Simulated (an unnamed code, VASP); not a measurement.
# Cross-check of K28F27 (start site: K_i (8-fold void)) between VASP and the unnamed code, part 2 of 2

Wanted: the spread between two codes on one cell, functional and k mesh. Of the first pair: The structure shown is the start of the unnamed-code relaxation below; VASP solves that cell, so the two are compared at the walk's first step.

VASP 6.6.1 and the unnamed code.

So far. Step 3 (VASP: single point, HSE06, start cell, pair 1): The run ends at a pressure of 4.78 GPa, with forces up to 0.065 eV/Å.

### 6. VASP: single point, HSE06, relaxed atoms in a fixed cell, pair 2

Level of this step: HSE06; plane waves and PAW (K_sv, F) (VASP).

The same cell, functional and mesh now go to VASP, with its own data sets.

The run reads the wave functions of an earlier VASP run, which isn't shown here.

Input file INCAR:

```
SYSTEM = K28F27
PREC = Accurate
ENCUT = 520
EDIFF = 1E-06
NELM = 100
ISMEAR = 0
SIGMA = 0.01
LREAL = Auto
ALGO = Normal
LHFCALC = .TRUE.
AEXX = 0.25
GGA = PE
HFSCREEN = 0.208
LASPH = .TRUE.
NELECT = 442
NBANDS = 259
PRECFOCK = Fast
LORBIT = 11
LWAVE = .FALSE.
LCHARG = .FALSE.
ISIF = 2
```

Input file POSCAR:

```
K28F27
1.0
    0.0000000000      7.9632402000      7.9632402000
    7.9632402000      0.0000000000      7.9632402000
    7.9632402000      7.9632402000      0.0000000000
K F
28 27
Direct
    0.0018281120      0.0019049270      0.0000161786
    0.9999112002      0.0001854534      0.3335679368
    0.0018899302      0.0022164689      0.6637859769
    0.0021347084      0.3297298911      0.9993862052
    0.0017338006      0.3304976779      0.3352837422
    0.0043287821      0.3319938956      0.6654982556
    0.0551296554      0.6479195097      0.9816891637
    0.0019917963      0.6661123449      0.3356955258
    0.0018624772      0.6659313083      0.6637175760
    0.3301003894      0.0018632663      0.9998120674
    0.3297960172      0.0022800502      0.3359305071
    0.3316727922      0.0046606290      0.6658832455
    0.3318165731      0.3318418578      0.0019935757
    0.3316996145      0.3321605803      0.3380631439
    0.3319303016      0.3318647857      0.6652707252
    0.3319370193      0.6682379410      0.0019429870
    0.3301785516      0.6659916401      0.3356022951
    0.3319732258      0.6681091863      0.6654711702
    0.6477942950      0.0555965061      0.9821266179
    0.6655451447      0.0024010711      0.3360556932
    0.6656404777      0.0022328153      0.6637675943
    0.6679935258      0.3320902164      0.0020133780
    0.6659039131      0.3302795021      0.3354125015
    0.6681442628      0.3321985858      0.6653452440
    0.6490438247      0.6482946554      0.9826489389
    0.6477830090      0.6496384917      0.3883766969
    0.6679753281      0.6684337536      0.6657168107
    0.7502294824      0.7507538580      0.0836534965
    0.1672784143      0.1673040793      0.1663486602
    0.1664491044      0.1671404409      0.5004190689
    0.1666499349      0.1665554280      0.8336411879
    0.1728654263      0.4957263616      0.1698229434
    0.1665443533      0.5000458960      0.5003795444
    0.1731712902      0.4950152024      0.8287768680
    0.1672890608      0.8327224268      0.1665126503
    0.1671305072      0.8326603341      0.5010616231
    0.1728907573      0.8362311743      0.8292912730
    0.4952870226      0.1734368623      0.1700958666
    0.4997252874      0.1669933990      0.5003550717
    0.4951069299      0.1730399833      0.8291209758
    0.4953616583      0.4954736501      0.1697689420
    0.4956815211      0.4956850610      0.5061098106
    0.5000258399      0.5000129395      0.8337639611
    0.4916271070      0.8362112971      0.1703803535
    0.4948415091      0.8366813736      0.5074620958
    0.4956759934      0.8360107755      0.8293819314
    0.8326479141      0.1673156452      0.1664242831
    0.8325214053      0.1675673124      0.5007987278
    0.8361360396      0.1730845386      0.8295112076
    0.8360647160      0.4921428074      0.1684040091
    0.8360868542      0.4960234476      0.5062405839
    0.8360579222      0.4952841039      0.8290333503
    0.8354608579      0.8365101215      0.1709412991
    0.8326382898      0.8329072913      0.5010347459
    0.8361156106      0.8363050251      0.8251378127
```

Input file KPOINTS:

```
Automatic mesh
0
Gamma
1 1 1
0 0 0
```

Potentials, in the order of the species: K_sv and F (PBE family, release 64).

Launch:

```bash
export OMP_NUM_THREADS=3
mpirun -np 1 vasp_gam
```

The program printed:

```text
[... set-up lines as in an earlier step ...]
 entering main loop
       N       E                     dE             d eps       ncg     rms          rms(c)
DAV:   1    -0.262204843794E+03   -0.26220E+03   -0.85118E+00   564   0.788E+00    0.697E+00
DAV:   2    -0.262166181505E+03    0.38662E-01   -0.67933E-01   628   0.157E+00    0.439E+00
DAV:   3    -0.262130898968E+03    0.35283E-01   -0.17336E-01   628   0.809E-01    0.235E+00
DAV:   4    -0.262128469718E+03    0.24293E-02   -0.16076E-02   660   0.243E-01    0.139E+00
[...]
DAV:   9    -0.262124816821E+03    0.18780E-04   -0.22025E-05   628   0.112E-02    0.108E-01
DAV:  10    -0.262124812564E+03    0.42573E-05   -0.62533E-06   484   0.737E-03    0.660E-02
DAV:  11    -0.262124812044E+03    0.51974E-06   -0.24750E-06   396   0.466E-03
   1 F= -.26212481E+03 E0= -.26212481E+03  d E =-.139678E-40
```

Parts of OUTCAR (step 6):

```text
  Total       30.2758490     30.0144583     30.0521355      0.1211148      0.1403398      0.1207570
  in kB       48.0294341     47.6147654     47.6745363      0.1921359      0.2226342      0.1915682
  external PRESSURE =      47.7729119 kB  Pullay stress =       0.0000000 kB

 POSITION                                       TOTAL-FORCE (eV/Angst)
 -----------------------------------------------------------------------------------
      0.01530      0.01469      0.02973        -0.007573     -0.006944      0.000509
      2.65776     10.61881      7.96401         0.006958      0.006310     -0.003500
      5.30354      5.30094      0.03270         0.001223      0.000298      0.001062
     10.58407      7.97535      2.64272        -0.000179     -0.004941      0.005942
      5.30178      2.68375      2.64564         0.007463      0.005387     -0.000445
      7.94327      5.33399      2.67822        -0.009670      0.001264      0.006146
     12.97697      8.25644      5.59855         0.012988     -0.014885     -0.010987
      7.97764      2.68909      5.32027         0.000997      0.000192     -0.005330
     10.58831      5.30017      5.31780        -0.004190      0.001858     -0.001249
      7.97658     10.59041      2.64351        -0.000554     -0.005561      0.003676
      2.69325      5.30134      2.64440         0.005278      0.004846      0.000904
      5.33970      7.94378      2.67830         0.002854     -0.010530      0.004917
      2.65841      2.65821      5.28487         0.001494     -0.003771     -0.010580
      5.33715      5.33348      5.28648         0.007281      0.006119     -0.011289
[...]
-----------------------------------------------------------------------------------
    total drift:                                0.035126      0.035870      0.014341

  FREE ENERGIE OF THE ION-ELECTRON SYSTEM (eV)
  ---------------------------------------------------
  free  energy   TOTEN  =      -262.1248120442 eV

  energy  without entropy=     -262.1248120442  energy(sigma->0) =     -262.12481204

[... 1 part as in an earlier step ...]

[... 1 further part left out ...]
[key lines of the parts left out:]
E-fermi :   3.7303
```

The run ends at a pressure of 4.78 GPa, with forces up to 0.065 eV/Å.

### 7. Side by side

Both answers:

```
              quantity  unnamed  VASP  difference
gap on the k mesh (eV)   2.278  2.310      -0.032
```

The largest component of a force difference here is 23 meV/Å. A gap on the mesh is an upper bound, since the band edges may lie between its points. The cell carries a charge of -1 e against a uniform background, so its pressure also hangs on how the neutralising background is counted, and in a defect's cell a gap may be the spacing between its levels.

### 8. Outcome

- r.m.s. force difference (single point, HSE06, start cell, pair 1): 5.7 meV/Å
- difference in gap on the k mesh (single point, HSE06, relaxed atoms in a fixed cell, pair 2): -0.032 eV

The r.m.s. force difference is 5.7 meV/Å (single point, HSE06, start cell, pair 1), within the 12 meV/Å picked in this series as the mark of a large difference. Such differences can come from data sets, numerical settings and the points named under the comparisons, not from the functional's error against experiment.

[Lines on the potential files, build, host, timing and source positions are cut from VASP's logs without a mark.]

[Logs are printed without paths, hosts, clocks, repeated set-up lines and the standing remarks that a program may print on its own settings, such as how far it seeks lower states.]

[Hosts, paths, dates, database ids (printed as entryN), source tags and the programs' standing remarks are cut or masked in the printed files.]

[VASP runs that did not converge can be left out without a line of their own.]
